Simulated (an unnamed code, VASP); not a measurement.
**Cross-check of MoP between VASP and the unnamed code**

Wanted: the spread between two codes on one cell, functional and k mesh. The structure shown is the end of the unnamed-code relaxation below.

Method: plane waves, with VASP 6.6.1 beside it; single point at PBE, in the unnamed code.

## Step 1: The structure

The structure is hexagonal, space group P-6m2 (No. 187). The conventional cell has a = 3.242 Å, b = 3.242 Å, c = 3.195 Å, α = 90.00°, β = 90.00°, γ = 120.00°. Mo has 6 P at 2.46 Å nearest. Nearest to P lie 6 Mo at 2.46 Å. Farther neighbours are not listed.

Structure file:

```cif
data_structure
_symmetry_space_group_name_H-M 'P-6m2'
_symmetry_Int_Tables_number 187
_cell_length_a 3.2418
_cell_length_b 3.2418
_cell_length_c 3.1946
_cell_angle_alpha 90.000
_cell_angle_beta 90.000
_cell_angle_gamma 120.000
_cell_volume 29.07
loop_
_atom_site_label
_atom_site_type_symbol
_atom_site_symmetry_multiplicity
_atom_site_Wyckoff_symbol
_atom_site_fract_x
_atom_site_fract_y
_atom_site_fract_z
_atom_site_occupancy
Mo1 Mo 1 a 0.00000 0.00000 0.00000 1
P1 P 1 d 0.33333 0.66667 0.50000 1
```

## Step 2: unnamed code: relaxation, PBE

The unnamed code runs on its default PAW (the set named soft_2) files.

This run makes the geometry at which the two programs are then compared.

Contents of input.yaml:

```yaml
crystal:
  lattice:
    - [3.223, 0.0, 0.0]
    - [-1.6115, 2.7911998764, 0.0]
    - [0.0, 0.0, 3.191]
  atoms:
    - { symbol: Mo, position: [0.0, 0.0, 0.0] }
    - { symbol: P, position: [0.3333333333, 0.6666666667, 0.5] }
kpoints:
  mp_grid: { grid: [18, 18, 14] }
scf:
  occupations: { method: fermi_dirac, width: 0.08 }
hamiltonian:
  xc: pbe
  pseudopotentials: { kind: paw }
output:
  forces: true
relax:
  f_tol: 0.01
  max_steps: 50
  cell: {}
```

The run is started by

```
$ dft run input.yaml --threads 4 --pin off --max-ram 8192MiB --backend cpu --events-out ev --progress --plain --runs-dir out
```

Numbers of over 12 decimals in the logs are rounded to 6 here.

Output:

```text
Engine: dft, aarch64-unknown-linux-gnu
Pseudopotentials: kind: paw
Pseudopotential: Mo, paw, valence charge 14, recommended cutoff 420 eV (normal), Mo.paw
Pseudopotential: P, paw, valence charge 5, recommended cutoff 420 eV (normal), P.paw
Functional definition: PBE
  parameter kappa = 0.804
  parameter beta = 0.066725
  exchange = pbe_x(kappa = kappa, mu = beta*pi^2/3)
  correlation = pbe_c(beta = beta)
Crystal: 2 atoms, lattice volume = 28.706 Å³
Basis set: ecut = 420 eV, 551 PW (Γ), exchange–correlation on 48×48×48 points (8 copies of the dense FFT grid, shifted against one another)
Bands: 14, of which v1, the nominal top of the filled ones, is band 10 counted from 1 (9 counted from 0)
Symmetry: 12 space group operations
Space group: P-6m2 (ITA 187), of the structure as read, at distance tolerance 3.1e-5 Å
k-points: 296 of 4536 (time reversal used)
Non-local potential: Mo, projectors of the file, l = 0: 3, l = 1: 2, l = 2: 2, l = 3: 1
Non-local potential: P, projectors of the file, l = 0: 2, l = 1: 2, l = 2: 2
PAW form: soft (Blöchl's): semilocal exchange-correlation on the pseudo side does not see the compensation charge
PAW one-centre angular grid: Mo, 590 points (default); XC on 64 Gauss nodes
PAW one-centre angular grid: P, 110 points (default); XC on 64 Gauss nodes
Initial density: superposition of atomic densities (neutral atoms: chi_scale 0, normalization atom), corrected by the library's trained network
Initial wavefunctions: pseudopotential atomic-orbital guess
Functional: x = pbe(κ = 0.804, μ = 0.219515), c = pbe(β = 0.066725)
SCF iter   1: F=—  HF=-5713.070652 eV  |F-HF|=—  |Δ(HF+E_count)|=         —  Δρ=6.69e-3  dr2=5.27e-3  ethr=1.77e-3  ⟨swp⟩=5.1  Hψ=24351  notcnv=0
preconditioner: auto → none  [metal: Δε(μ)=0.037 eV  Ē_g=8.823 eV  σ=0.080 eV  W_gap=0.11  n_scr=8 (ndim 8)  ℏωp=23.0 eV  f_vac=0.000  D(μ)=0.83/eV (n_scr^D=8)  sad-step TF]
SCF iter   2: F=—  HF=-5713.071726 eV  |F-HF|=—  |Δ(HF+E_count)|=   1.07e-3  Δρ=3.97e-3  dr2=2.27e-3  ethr=2.78e-5  ⟨swp⟩=1.1  Hψ=6541  notcnv=0
SCF iter   3: F=—  HF=-5713.072317 eV  |F-HF|=—  |Δ(HF+E_count)|=   5.90e-4  Δρ=3.11e-4  dr2=1.78e-5  ethr=1.20e-5  ⟨swp⟩=2.1  Hψ=5752  notcnv=0
SCF iter   4: F=—  HF=-5713.072315 eV  |F-HF|=—  |Δ(HF+E_count)|=   1.22e-6  Δρ=6.71e-5  dr2=7.25e-7  ethr=9.36e-8  ⟨swp⟩=2.0  Hψ=6695  notcnv=0
iter 5 did not close the SCF: its close was put off for the readings that it lacked (scf_convergence_deferred on its scf_iter line)
SCF iter   5: F=-5713.072316 eV  HF=-5713.072316 eV  |F-HF|=1.54e-9  |Δ(HF+E_count)|=   2.54e-7  Δρ=1.36e-5  dr2=3.55e-8  ethr=3.82e-9  ⟨swp⟩=2.7  Hψ=6557  notcnv=0
SCF iter   6: F=-5713.072316 eV  HF=-5713.072316 eV  |F-HF|=1.59e-10  |Δ(HF+E_count)|=   1.12e-8  Δρ=2.31e-6  dr2=9.93e-10  ethr=1.87e-10  ⟨swp⟩=2.3  Hψ=14339  notcnv=0
SCF 1 converged in 6 iterations: F = -5713.072316 eV  dr2 = 9.93e-10
  greatest PAW one-centre occupation: 0.998 electrons in one spin orbital (limit 2), on the Mo atom at site 0 (counted from 0), in its partial waves of l = 0
relax step   1: F+E_penalty+E_count = -5713.07231558 eV  Δ(F+E_penalty+E_count) = +0.000e0 eV  max|allowed force component| = 9.252e-18 eV/Å  Δτ_max = 0.0000 Å  P = +2.737 GPa  Ω = 28.706 Å³  (6 SCF iters, dr2 threshold 1.00e-7 eV, accepted)
[...]
relax step   2: F+E_penalty+E_count = -5713.07419896 eV  Δ(F+E_penalty+E_count) = -1.883e-3 eV  max|allowed force component| = 3.701e-17 eV/Å  Δτ_max = 0.0000 Å  P = -0.773 GPa  Ω = 29.218 Å³  energy of the carried Pulay correction = -1.207e-4 eV  (6 SCF iters, dr2 threshold 2.00e-7 eV, accepted)
[...]
relax step   3: F+E_penalty+E_count = -5713.07548634 eV  Δ(F+E_penalty+E_count) = -1.287e-3 eV  max|allowed force component| = 0.000e0 eV/Å  Δτ_max = 0.0000 Å  P = +0.002 GPa  Ω = 29.076 Å³  energy of the carried Pulay correction = -8.973e-5 eV  (6 SCF iters, dr2 threshold 2.00e-7 eV, accepted)
[...]
relax step   4: F+E_penalty+E_count = -5713.07548823 eV  Δ(F+E_penalty+E_count) = -1.890e-6 eV  max|allowed force component| = 0.000e0 eV/Å  Δτ_max = 0.0000 Å  P = +0.003 GPa  Ω = 29.074 Å³  energy of the carried Pulay correction = -8.945e-5 eV  (7 SCF iters, dr2 threshold 8.27e-9 eV, accepted)
[...]
relax step   5: F+E_penalty+E_count = -5713.07557963 eV  Δ(F+E_penalty+E_count) = -9.140e-5 eV  max|allowed force component| = 1.850e-17 eV/Å  Δτ_max = 0.0000 Å  P = +0.005 GPa  Ω = 29.074 Å³  stress off target by 4.79e-3 GPa  SCF on the basis re-selected at this cell (its energy is not comparable with the rows above)  (8 SCF iters)
basis re-selected at this cell: Δ(F+E_penalty+E_count) = -9.140e-5 eV, ΔP = +0.001 GPa vs the last step (what re-selecting the basis moved, of the pressure what is left beyond the Pulay correction that the steps carried, after the strain that the cell walked since its last selection, with what the two solves' SCF thresholds leave and, on support functions, any second-order correction that the steps lacked; it is no m [...]
SCF converged after 8 iterations
Free energy (F): -5713.075580 eV
Harris-Foulkes:  -5713.075580 eV  (|F-HF|=1.82e-12)
Internal energy: -5713.057447 eV  (E = F + TS)
E sigma→0 (E₀):  -5713.066513 eV
Entropy (-TS):   -0.018133 eV (-9.066 meV/atom)
Fermi energy:    16.986577 eV
--- Per-component energies (eV) ---
  E_band       = -67.142007
  E_kinetic    = 516.610046
  E_local      = -1035.207269  (includes V_loc(G=0)·N_el)
  E_nonlocal   = 176.233376
  E_hartree    = 359.852534
  E_xc         = -247.233269
  E_vxc        = -292.856168  (∫ρ·V_xc dr)
  E_paw        = -3770.775956  (= ΣΔE_a)
  E_vpaw       = -151.627112  (= ΣTr[D̂ρ^β])
  E_aug_tail   = 0.000053  (compensation charges beyond the density's cutoff)
  E_ewald      = -1712.536960
  E_smearing   = -0.018133  (= −TS)
  E_closure    = -0.000000  (closes the sum)
  Σ components = -5713.075580   (vs F -5713.075580, Δ=0.00e0)
--- Forces (eV/Å), atoms counted from 1 ---
  atom   1  Mo    -0.00000000     0.00000000     0.00000000
  atom   2  P      0.00000000     0.00000000     0.00000000
  max |Σ_I F_I| component: 3.70e-17 eV/Å
--- Stress (GPa, compression-positive) ---
        0.004534       0.000000       0.000000
        0.000000       0.004534       0.000000
        0.000000       0.000000       0.004794
  P = ⅓ Tr σ = 0.0046 GPa (0.046 kbar)
--- Relaxed structure (4 steps of the walk, 4 accepted, 1 SCFs on fresh bases) ---
  F+E_penalty+E_count = -5713.07557963 eV   max|allowed force component| = 1.850e-17 eV/Å   (the final SCF, on the basis selected at the relaxed cell)
  cell:  # Å, volume = 29.0743 Å³
    - [3.241780, 0, 0.0]
    - [-1.620890, 2.807464, 0.0]
    - [0.0, 0.0, 3.194562]
  atoms:
    - { symbol: Mo, position: [0, -3.7007434155248937e-17, 0.0] }
    - { symbol: P, position: [0.333333, 0.666667, 0.500000] }
```

Elapsed: 12 s, on 4 threads of Arm Neoverse V1, shared host; peak memory 0.46 GiB.

The column dr2 measures how far the density is from self-consistency, as an energy; F and HF (Harris–Foulkes) agree once it is small.

## Step 3: VASP: single point, PBE

The same cell, functional, mesh and smearing now go to VASP, with its own data sets and cutoff.

Lines of VASP's logs that name or quote its potential files are left out.

Contents of INCAR:

```
SYSTEM = MoP
PREC = Accurate
ENCUT = 400
EDIFF = 1E-06
NELM = 100
ISMEAR = -1
SIGMA = 0.08
LREAL = .FALSE.
ALGO = Normal
GGA = PE
NBANDS = 15
LASPH = .TRUE.
LORBIT = 11
LWAVE = .FALSE.
LCHARG = .FALSE.
KPAR = 2
ISIF = 2
```

Contents of POSCAR:

```
MoP
1.0
    3.2417796703      0.0000000000      0.0000000000
   -1.6208898352      2.8074635480      0.0000000000
    0.0000000000      0.0000000000      3.1945617702
Mo P
1 1
Direct
    0.0000000000      0.0000000000      0.0000000000
    0.3333333333      0.6666666667      0.5000000000
```

Contents of KPOINTS:

```
Automatic mesh
0
Gamma
18 18 14
0 0 0
```

Potentials, in the order of the species: Mo_sv and P (PBE family, release 64).

The run is started by

```
$ mpirun -np 2 vasp_std
```

Output:

```text
[banner, memory and clock lines left out]
running    2 mpi-ranks, on    1 nodes
 distrk:  each k-point on    1 cores,    2 groups
 distr:  one band on    1 cores,    1 groups

 POSCAR found type information on POSCAR MoP
 POSCAR found :  2 types and       2 ions
 LDA part: xc-table for (Slater+PW92), standard interpolation
 POSCAR, INCAR and KPOINTS ok, starting setup
 FFT: planning ... GRIDC
 FFT: planning ... GRID_SOFT
 FFT: planning ... GRID
 WAVECAR not read
 entering main loop
       N       E                     dE             d eps       ncg     rms          rms(c)
DAV:   1     0.952353393518E+02    0.95235E+02   -0.86797E+03  8984   0.990E+02
DAV:   2    -0.167799643865E+02   -0.11202E+03   -0.10958E+03 11036   0.289E+02
DAV:   3    -0.186925872841E+02   -0.19126E+01   -0.18974E+01 10637   0.364E+01
DAV:   4    -0.187016345332E+02   -0.90472E-02   -0.90440E-02 11071   0.284E+00
DAV:   5    -0.187017078615E+02   -0.73328E-04   -0.73328E-04 10686   0.238E-01    0.211E+01
DAV:   6    -0.177252353271E+02    0.97647E+00   -0.42477E+00  9762   0.173E+01    0.491E+00
DAV:   7    -0.176855398566E+02    0.39695E-01   -0.21980E-01  9153   0.399E+00    0.383E+00
DAV:   8    -0.176748248932E+02    0.10715E-01   -0.30530E-02 11225   0.141E+00    0.295E-01
DAV:   9    -0.176747845560E+02    0.40337E-04   -0.61665E-04  9797   0.237E-01    0.188E-01
DAV:  10    -0.176748204479E+02   -0.35892E-04   -0.23195E-04 10868   0.146E-01    0.285E-02
DAV:  11    -0.176748198707E+02    0.57724E-06   -0.19533E-05  9916   0.419E-02    0.201E-02
DAV:  12    -0.176748194020E+02    0.46868E-06   -0.11543E-06  6722   0.852E-03
   1 F= -.17674819E+02 E0= -.17665766E+02  d E =-.181060E-01
```

From OUTCAR (step 3):

```text
ion  position               nearest neighbor table
   1  0.000  0.000  0.000-   2 2.46   2 2.46   2 2.46   2 2.46   2 2.46   2 2.46
   2  0.333  0.667  0.500-   1 2.46   1 2.46   1 2.46   1 2.46   1 2.46   1 2.46

  LATTYP: Found a hexagonal cell.
 ALAT       =     3.2417796703
 C/A-ratio  =     0.9854345746

 Subroutine GETGRP returns: Found 12 space group operations
 (whereof 12 operations were pure point group operations)

The static configuration has the point symmetry D_3h.

 Found    296 irreducible k-points:

   k-points           NKPTS =    296   k-points in BZ     NKDIM =    296   number of bands    NBANDS=     15

   dimension x,y,z NGX =    24 NGY =   24 NGZ =   24
   dimension x,y,z NGXF=    48 NGYF=   48 NGZF=   48

   ENCUT  =  400.0 eV  29.40 Ry    5.42 a.u.   5.29  5.29  5.21*2*pi/ulx,y,z

   NELECT =      19.0000    total number of electrons

 k-points in reciprocal lattice and weights: Automatic mesh
   0.00000000  0.00000000  0.00000000       0.000
   0.05555556  0.00000000  0.00000000       0.001
   0.11111111  0.00000000  0.00000000       0.001
   0.16666667  0.00000000  0.00000000       0.001
   0.22222222  0.00000000  0.00000000       0.001
   0.27777778  0.00000000  0.00000000       0.001
   0.33333333  0.00000000  0.00000000       0.001
   0.38888889 -0.00000000  0.00000000       0.001
   0.44444444  0.00000000  0.00000000       0.001
[...]
0.33333333  0.27777778  0.50000000       0.003
   0.33333333  0.33333333  0.50000000       0.000

 average (electrostatic) potential at core
       1 -70.1751       2 -77.5232

 E-fermi :  11.7156

 k-point     1 :       0.0000    0.0000    0.0000
  band No.  band energies     occupation
    ...
      5      -2.1117      2.00000
      6       7.6261      2.00000
      7       8.4384      2.00000
      8       8.4384      2.00000
      9      11.0593      1.99945
     10      11.9981      0.05682
     11      11.9981      0.05682
     12      15.7969      0.00000
     13      15.7969      0.00000
     14      17.2071      0.00000
    ...

 k-point     2 :       0.0556    0.0000    0.0000
  band No.  band energies     occupation
    ...
      5      -2.0558      2.00000
      6       7.5995      2.00000
      7       8.3822      2.00000
      8       8.4863      2.00000
      9      10.6816      2.00000
     10      11.9754      0.07475
     11      12.4200      0.00030
     12      15.5387      0.00000
     13      15.6815      0.00000
     14      17.4233      0.00000
    ...

 k-point     3 :       0.1111    0.0000    0.0000
  band No.  band energies     occupation
    ...
      5      -1.8909      2.00000
      6       7.4445      2.00000
      7       8.3127      2.00000
      8       8.6274      2.00000
      9      10.0942      2.00000
     10      11.9111      0.15974
     11      13.1341      0.00000
     12      14.9386      0.00000
     13      15.3848      0.00000
     14      17.9516      0.00000
    ...

  Total       -0.0711839     -0.0711839     -0.0722356      0.0000000     -0.0000000     -0.0000000
  in kB       -3.9226868     -3.9226868     -3.9806403      0.0000000     -0.0000000     -0.0000000
  external PRESSURE =      -3.9420046 kB  Pullay stress =       0.0000000 kB

  energy-cutoff  :      400.00
  volume of cell :       29.07
      direct lattice vectors                 reciprocal lattice vectors
     3.241779670  0.000000000  0.000000000     0.308472537  0.178096702  0.000000000
    -1.620889835  2.807463548  0.000000000     0.000000000  0.356193405  0.000000000
     0.000000000  0.000000000  3.194561770     0.000000000  0.000000000  0.313031981

 POSITION                                       TOTAL-FORCE (eV/Angst)
 -----------------------------------------------------------------------------------
      0.00000      0.00000      0.00000         0.000000      0.000000      0.000000
     -0.00000      1.87164      1.59728        -0.000000      0.000000      0.000000
 -----------------------------------------------------------------------------------
    total drift:                                0.000000     -0.000000      0.000000

  FREE ENERGIE OF THE ION-ELECTRON SYSTEM (eV)
  ---------------------------------------------------
  free  energy   TOTEN  =       -17.6748194020 eV

  energy  without entropy=      -17.6567134032  energy(sigma->0) =      -17.66576640

 total charge
# of ion       s       p       d       tot
------------------------------------------
    1        2.269   6.189   4.102  12.561
    2        1.013   1.506   0.000   2.519
--------------------------------------------------
tot          3.282   7.695   4.102  15.080

[... 3 further parts left out ...]
```

The run ends at a pressure of -0.39 GPa.

## Step 4: Side by side

Known differences besides the potentials themselves: the cutoff is 420 eV in the unnamed code and 400 eV in VASP; the unnamed code's pressure holds a Pulay correction, VASP's none. Total energies have different zeros and are not compared.

The two programs side by side:

| quantity | unnamed code | VASP | difference |
| --- | --- | --- | --- |
| pressure (GPa) | 0.00 | -0.39 | +0.40 |

## Step 5: Outcome

```json
{"difference in pressure (single point, PBE)": "0.40 GPa"}
```

In words: The difference in pressure is 0.40 GPa (single point, PBE), within the 1 GPa picked in this series as the mark of a large difference. How closely two codes agree says nothing of how well the functional describes the real material.

[Lines on the potential files, build, host, timing and source positions are cut from VASP's logs without a mark.]

[Logs are printed without paths, hosts, clocks, repeated set-up lines and the standing remarks that a program may print on its own settings, such as how far it seeks lower states.]

[Hosts, paths, dates, database ids (printed as entryN), source tags and the programs' standing remarks are cut or masked in the printed files.]
